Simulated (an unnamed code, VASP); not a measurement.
# Cross-check of SnO2 (Cassiterite) between VASP and the unnamed code

Aim: how closely do two programs agree when they are given the same cell, functional and k mesh? The cell is taken from a series of runs on this material, whose earlier steps may have relaxed, scaled, displaced or heated it; both programs get it as it stands.

Calculated with the unnamed code; plane waves, with VASP 6.6.1 beside it; PBE.

## Step 1: The starting structure

It takes space group P4_2/mnm (No. 136, tetragonal). Conventional cell: a = 4.643 Å, b = 4.643 Å, c = 3.123 Å, α = 90.00°, β = 90.00°, γ = 90.00°. Nearest to Sn lie 6 O at 2.00 to 2.02 Å. Nearest to O lie 3 Sn at 2.00 to 2.02 Å. Farther neighbours and most contacts between anions are not listed.

Structure file:

```cif
data_structure
_symmetry_space_group_name_H-M 'P 1'
_symmetry_Int_Tables_number 1
_cell_length_a 4.6432
_cell_length_b 4.6432
_cell_length_c 3.1228
_cell_angle_alpha 90.000
_cell_angle_beta 90.000
_cell_angle_gamma 90.000
_cell_volume 67.33
loop_
_atom_site_label
_atom_site_type_symbol
_atom_site_fract_x
_atom_site_fract_y
_atom_site_fract_z
_atom_site_occupancy
Sn1 Sn 0.00000 0.00000 0.00000 1
Sn2 Sn 0.50000 0.50000 0.50000 1
O3 O 0.30427 0.30427 0.00000 1
O4 O 0.19573 0.80427 0.50000 1
O5 O 0.69573 0.69573 0.00000 1
O6 O 0.80427 0.19573 0.50000 1
```

## Step 2: VASP: G0W0 gap, PBE

Quasiparticle shifts depend on high empty states and on the cores, so they are the hardest test of two PAW sets.

Lines of VASP's logs that name or quote its potential files are left out.

The run reads the wave functions of an earlier VASP run, which isn't shown here.

INCAR

```
SYSTEM = SnO2
PREC = Accurate
ENCUT = 440
ISMEAR = 0
SIGMA = 0.01
LREAL = .FALSE.
GGA = PE
NBANDS = 296
ALGO = EVGW0
NELMGW = 1
ENCUTGW = 140
NOMEGA = 64
PRECFOCK = Fast
NBANDSGW = 40
LWAVE = .FALSE.
LCHARG = .FALSE.
```

POSCAR

```
SnO2
1.0
    4.6432400000      0.0000000000      0.0000000000
    0.0000000000      4.6432400000      0.0000000000
    0.0000000000      0.0000000000      3.1227700000
Sn O
2 4
Direct
    0.0000000000      0.0000000000      0.0000000000
    0.5000000000      0.5000000000      0.5000000000
    0.3042738483      0.3042738483      0.0000000000
    0.1957261517      0.8042738483      0.5000000000
    0.6957261517      0.6957261517      0.0000000000
    0.8042738483      0.1957261517      0.5000000000
```

KPOINTS

```
Automatic mesh
0
Gamma
4 4 4
0 0 0
```

Potentials, in the order of the species: Sn_d_GW and O_GW (PBE family, release 64).

Started as:

```bash
> mpirun -np 8 vasp_std
```

Numbers of over 12 decimals in the logs are rounded to 6 here.

The log of the run:

```text
[banner, memory and clock lines left out]
running    8 mpi-ranks, on    1 nodes
 distrk:  each k-point on    8 cores,    1 groups
 distr:  one band on    1 cores,    8 groups

 POSCAR found type information on POSCAR SnO
 POSCAR found :  2 types and       6 ions
|                                                                             |
|           W    W    AA    RRRRR   N    N  II  N    N   GGGG   !!!           |
|           W    W   A  A   R    R  NN   N  II  NN   N  G    G  !!!           |
|           W    W  A    A  R    R  N N  N  II  N N  N  G       !!!           |
|           W WW W  AAAAAA  RRRRR   N  N N  II  N  N N  G  GGG   !            |
|           WW  WW  A    A  R   R   N   NN  II  N   NN  G    G                |
|           W    W  A    A  R    R  N    N  II  N    N   GGGG   !!!           |
|                                                                             |
|     For optimal performance we recommend to set                             |
|       NCORE = 2 up to number-of-cores-per-socket                            |
|     NCORE specifies how many cores store one orbital (NPAR=cpu/NCORE).      |
|     This setting can greatly improve the performance of VASP for DFT.       |
|     The default, NCORE=1 might be grossly inefficient on modern             |
|     multi-core architectures or massively parallel machines. Do your        |
|     Unfortunately you need to use the default for GW and RPA                |
|     calculations (for HF NCORE is supported but not extensively tested      |
|     yet).                                                                   |
|                                                                             |

|                                                                             |
|           W    W    AA    RRRRR   N    N  II  N    N   GGGG   !!!           |
|           W    W   A  A   R    R  NN   N  II  NN   N  G    G  !!!           |
|           W    W  A    A  R    R  N N  N  II  N N  N  G       !!!           |
|           W WW W  AAAAAA  RRRRR   N  N N  II  N  N N  G  GGG   !            |
|           WW  WW  A    A  R   R   N   NN  II  N   NN  G    G                |
|           W    W  A    A  R    R  N    N  II  N    N   GGGG   !!!           |
|                                                                             |
|     The default for ENCUTGWSOFT is different in this version of VASP.       |
|     please manually set ENCUTGWSOFT =140 in the INCAR file.                 |
|                                                                             |

 LDA part: xc-table for (Slater+PW92), standard interpolation
 found WAVECAR, reading the header
 POSCAR, INCAR and KPOINTS ok, starting setup
 FFT: planning ... GRIDC
 FFT: planning ... GRID_SOFT
 FFT: planning ... GRID
 reading WAVECAR
 the WAVECAR file was read successfully
 initial charge from wavefunction

 The Fermi energy was updated, please check that it is located mid-gap
 values below the HOMO (VB) or above the LUMO (CB) will cause erroneous energies
 E-fermi :   5.9489

 calculate exact exchange contribution
 the WAVEDER file was read successfully
energies w=
    0.000    0.000    0.556    0.000    1.111    0.000    1.664    0.000
    2.213    0.000    2.757    0.000    3.296    0.000    3.829    0.000
    4.354    0.000    4.873    0.000    5.385    0.000    5.890    0.000
    6.388    0.000    6.879    0.000    7.364    0.000    7.843    0.000
    8.317    0.000    8.787    0.000    9.253    0.000    9.717    0.000
   10.179    0.000   10.640    0.000   11.102    0.000   11.564    0.000
   12.030    0.000   12.498    0.000   12.972    0.000   13.452    0.000
   13.939    0.000   14.436    0.000   14.944    0.000   15.465    0.000
   16.000    0.000   16.553    0.000   17.126    0.000   17.721    0.000
   18.342    0.000   18.991    0.000   19.675    0.000   20.396    0.000
   21.161    0.000   21.975    0.000   22.847    0.000   23.784    0.000
   24.798    0.000   25.901    0.000   27.107    0.000   28.435    0.000
   29.907    0.000   31.552    0.000   33.405    0.000   35.512    0.000
   37.931    0.000   40.741    0.000   44.046    0.000   47.994    0.000
   52.793    0.000   58.749    0.000   66.337    0.000   76.323    0.000
   90.042    0.000  110.035    0.000  141.815    0.000  200.015    0.000
 responsefunction array rank=     264
 LDA part: xc-table for (Slater+PW92), standard interpolation

 allocating   8 responsefunctions rank=   264
 shmem allocating  64 responsefunctions rank=   264
 response function shared by NCSHMEM nodes    1
 Doing            8  frequencies on each core in blocks of           64
NQ=   1    0.0000    0.0000    0.0000,
|.........|.........|.........|.........|.........|.........|.........|.........
 performed       1324000 updates of chi_q(r,r)
 total number of BLAS operations        710.95 Gflops
NQ=   2    0.2500    0.0000    0.0000,
|.........|.........|.........|.........|.........|.........|.........|.........
 performed       3453000 updates of chi_q(r,r)
 total number of BLAS operations       1767.41 Gflops
NQ=   3    0.5000    0.0000    0.0000,
|.........|.........|.........|.........|.........|.........|.........|.........
 performed       5061000 updates of chi_q(r,r)
 total number of BLAS operations       2508.82 Gflops
NQ=   4    0.2500    0.2500    0.0000,
|.........|.........|.........|.........|.........|.........|.........|.........
 performed       6812000 updates of chi_q(r,r)
 total number of BLAS operations       3370.39 Gflops
NQ=   5    0.5000    0.2500    0.0000,
|.........|.........|.........|.........|.........|.........|.........|.........
 performed       8941000 updates of chi_q(r,r)
 total number of BLAS operations       4351.85 Gflops
NQ=   6    0.5000    0.5000    0.0000,
|.........|.........|.........|.........|.........|.........|.........|.........
 performed      10265000 updates of chi_q(r,r)
 total number of BLAS operations       4902.80 Gflops
NQ=   7    0.0000    0.0000    0.2500,
|.........|.........|.........|.........|.........|.........|.........|.........
 performed      11921000 updates of chi_q(r,r)
 total number of BLAS operations       5730.96 Gflops
NQ=   8    0.2500    0.0000    0.2500,
|.........|.........|.........|.........|.........|.........|.........|.........
 performed      14335000 updates of chi_q(r,r)
 total number of BLAS operations       6986.76 Gflops
NQ=   9    0.5000    0.0000    0.2500,
|.........|.........|.........|.........|.........|.........|.........|.........
 performed      16464000 updates of chi_q(r,r)
 total number of BLAS operations       8120.97 Gflops
NQ=  10    0.2500    0.2500    0.2500,
|.........|.........|.........|.........|.........|.........|.........|.........
 performed      18688000 updates of chi_q(r,r)
 total number of BLAS operations       9287.32 Gflops
NQ=  11    0.5000    0.2500    0.2500,
|.........|.........|.........|.........|.........|.........|.........|.........
 performed      21102000 updates of chi_q(r,r)
 total number of BLAS operations      10513.75 Gflops
NQ=  12    0.5000    0.5000    0.2500,
|.........|.........|.........|.........|.........|.........|.........|.........
 performed      22758000 updates of chi_q(r,r)
 total number of BLAS operations      11409.49 Gflops
NQ=  13    0.0000    0.0000    0.5000,
|.........|.........|.........|.........|.........|.........|.........|.........
 performed      24082000 updates of chi_q(r,r)
 total number of BLAS operations      12093.26 Gflops
NQ=  14    0.2500    0.0000    0.5000,
|.........|.........|.........|.........|.........|.........|.........|.........
 performed      26211000 updates of chi_q(r,r)
 total number of BLAS operations      13280.83 Gflops
NQ=  15    0.5000    0.0000    0.5000,
|.........|.........|.........|.........|.........|.........|.........|.........
 performed      27819000 updates of chi_q(r,r)
 total number of BLAS operations      14022.24 Gflops
NQ=  16    0.2500    0.2500    0.5000,
|.........|.........|.........|.........|.........|.........|.........|.........
 performed      29570000 updates of chi_q(r,r)
 total number of BLAS operations      14954.69 Gflops
NQ=  17    0.5000    0.2500    0.5000,
|.........|.........|.........|.........|.........|.........|.........|.........
 performed      31699000 updates of chi_q(r,r)
 total number of BLAS operations      16002.68 Gflops
NQ=  18    0.5000    0.5000    0.5000,
|.........|.........|.........|.........|.........|.........|.........|.........
 performed      33023000 updates of chi_q(r,r)
 total number of BLAS operations      16697.26 Gflops
 resolving degeneracies of screened two electron integrals

 calculate QP shifts <psi_nk| G(iteration)W_0 |psi_nk>: iteration 1
 entering main loop
```

Parts of OUTCAR (step 2):

```text
ion  position               nearest neighbor table
   1  0.000  0.000  0.000-   3 2.00   5 2.00   4 2.02   6 2.02   4 2.02   6 2.02
   2  0.500  0.500  0.500-   4 2.00   6 2.00   5 2.02   3 2.02   3 2.02   5 2.02
   3  0.304  0.304  0.000-   1 2.00   2 2.02   2 2.02
   4  0.196  0.804  0.500-   2 2.00   1 2.02   1 2.02
   5  0.696  0.696  0.000-   1 2.00   2 2.02   2 2.02
   6  0.804  0.196  0.500-   2 2.00   1 2.02   1 2.02

  LATTYP: Found a simple tetragonal cell.
 ALAT       =     4.6432400000
 C/A-ratio  =     0.6725411566

 Subroutine GETGRP returns: Found 16 space group operations
 (whereof  8 operations were pure point group operations)

The static configuration has the point symmetry D_2h.
 The point group associated with its full space group is D_4h.

 Found     18 irreducible k-points:

   k-points           NKPTS =     18   k-points in BZ     NKDIM =     64   number of bands    NBANDS=    296

   dimension x,y,z NGX =    32 NGY =   32 NGZ =   24
   dimension x,y,z NGXF=    64 NGYF=   64 NGZF=   48

   ENCUT  =  440.0 eV  32.34 Ry    5.69 a.u.   7.94  7.94  5.34*2*pi/ulx,y,z

   NELECT =      52.0000    total number of electrons

  energy-cutoff  :      440.00
  volume of cell :       67.33
      direct lattice vectors                 reciprocal lattice vectors
     4.643240000  0.000000000  0.000000000     0.215366856  0.000000000  0.000000000
     0.000000000  4.643240000  0.000000000     0.000000000  0.215366856  0.000000000
     0.000000000  0.000000000  3.122770000     0.000000000  0.000000000  0.320228515

 k-points in reciprocal lattice and weights: Automatic mesh
   0.00000000  0.00000000  0.00000000       0.016
   0.25000000  0.00000000  0.00000000       0.062
   0.50000000  0.00000000  0.00000000       0.031
   0.25000000  0.25000000  0.00000000       0.062
   0.50000000  0.25000000  0.00000000       0.062
   0.50000000  0.50000000  0.00000000       0.016
   0.00000000  0.00000000  0.25000000       0.031
   0.25000000  0.00000000  0.25000000       0.125
   0.50000000  0.00000000  0.25000000       0.062
[...]
0.50000000  0.25000000  0.50000000       0.062
   0.50000000  0.50000000  0.50000000       0.016

 E-fermi :   5.9489

 QP shifts <psi_nk| G(iteration)W_0 |psi_nk>: iteration 1
 for sc-GW calculations column KS-energies equals QP-energies in previous step
 and V_xc(KS)=  KS-energies - (<T + V_ion + V_H > + <T+V_H+V_ion>^1  + <V_x>^1)
 k-point   1 :       0.0000    0.0000    0.0000
  band No.  KS-energies  QP-energies   sigma(KS)   V_xc(KS)     V^pw_x(r,r')   Z            occupation Imag(sigma)
    ...
     23       3.7676       2.9303     -20.9518     -19.8675     -25.0511       0.7722       2.0000       0.0733
     24       4.1345       3.3029     -20.8861     -19.7962     -25.4962       0.7630       2.0000       0.0790
     25       4.1345       3.3029     -20.8861     -19.7962     -25.4962       0.7630       2.0000       0.0790
     26       4.9867       4.1120     -21.2846     -20.1409     -26.1480       0.7648       2.0000       0.0787
     27       6.9110       7.7294     -14.2524     -15.2381     -10.7904       0.8302       0.0000      -0.0273
     28      11.6273      12.3520     -10.7402     -11.6099      -6.3862       0.8333       0.0000      -0.0535
     29      11.6273      12.3520     -10.7402     -11.6099      -6.3862       0.8333       0.0000      -0.0535
     30      11.7851      12.8947     -12.8754     -14.2377      -8.4120       0.8145       0.0000      -0.0546
    ...

 k-point   2 :       0.2500    0.0000    0.0000
  band No.  KS-energies  QP-energies   sigma(KS)   V_xc(KS)     V^pw_x(r,r')   Z            occupation Imag(sigma)
    ...
     23       3.7796       2.9498     -20.9610     -19.8868     -25.0593       0.7725       2.0000       0.0731
     24       3.7976       2.9837     -20.9817     -19.9279     -25.0744       0.7724       2.0000       0.0728
     25       4.1884       3.3481     -20.8997     -19.7992     -25.5198       0.7636       2.0000       0.0790
     26       4.6766       3.7639     -20.8730     -19.6783     -25.6640       0.7639       2.0000       0.0791
     27       8.1617       9.1145     -15.2814     -16.4462     -12.0399       0.8180       0.0000      -0.0287
     28      11.2923      12.3945     -13.6057     -14.9631      -9.4012       0.8120       0.0000      -0.0513
     29      11.9210      12.6548     -10.7627     -11.6446      -6.4441       0.8320       0.0000      -0.0541
     30      12.1712      13.0179     -11.0612     -12.0840      -6.5793       0.8278       0.0000      -0.0559
    ...

 k-point   3 :       0.5000    0.0000    0.0000
  band No.  KS-energies  QP-energies   sigma(KS)   V_xc(KS)     V^pw_x(r,r')   Z            occupation Imag(sigma)
    ...
     23       3.8003       2.9870     -20.9793     -19.9269     -25.0735       0.7728       2.0000       0.0728
     24       3.8003       2.9870     -20.9793     -19.9269     -25.0735       0.7728       2.0000       0.0728
     25       4.3225       3.4439     -20.8210     -19.6716     -25.4782       0.7643       2.0000       0.0792
     26       4.3225       3.4439     -20.8210     -19.6716     -25.4782       0.7643       2.0000       0.0792
     27      10.0814      11.2492     -15.2211     -16.6636     -11.4790       0.8096       0.0000      -0.0423
     28      10.0814      11.2492     -15.2211     -16.6636     -11.4790       0.8096       0.0000      -0.0423
     29      12.4662      13.2789     -10.9838     -11.9661      -6.5958       0.8274       0.0000      -0.0562
     30      12.4662      13.2789     -10.9838     -11.9661      -6.5958       0.8274       0.0000      -0.0562
    ...

 k-point   4 :       0.2500    0.2500    0.0000
  band No.  KS-energies  QP-energies   sigma(KS)   V_xc(KS)     V^pw_x(r,r')   Z            occupation Imag(sigma)
    ...
     23       3.7239       2.8767     -20.8845     -19.7861     -24.9850       0.7713       2.0000       0.0734
     24       3.8010       2.9889     -20.9774     -19.9270     -25.0693       0.7731       2.0000       0.0727
     25       4.0823       3.1771     -20.7383     -19.5487     -25.4808       0.7610       2.0000       0.0814
     26       4.4609       3.5102     -20.6875     -19.4404     -25.5120       0.7623       2.0000       0.0806
     27       8.9684      10.0339     -15.4889     -16.7978     -12.0891       0.8141       0.0000      -0.0336
     28      11.0599      12.1856     -13.7916     -15.1773      -9.5944       0.8124       0.0000      -0.0503
     29      12.3612      13.2088     -11.0599     -12.0848      -6.6121       0.8270       0.0000      -0.0564
     30      12.4477      13.3313     -11.8457     -12.9211      -7.5908       0.8216       0.0000      -0.0563
    ...

[... 4 further parts left out ...]
```

(Continued in part 2 of 2.)

[Lines on the potential files, build, host, timing and source positions are cut from VASP's logs without a mark.]

[Logs are printed without paths, hosts, clocks, repeated set-up lines and the standing remarks that a program may print on its own settings, such as how far it seeks lower states.]

[Hosts, paths, dates, database ids (printed as entryN), source tags and the programs' standing remarks are cut or masked in the printed files.]

[VASP runs that did not converge can be left out without a line of their own.]
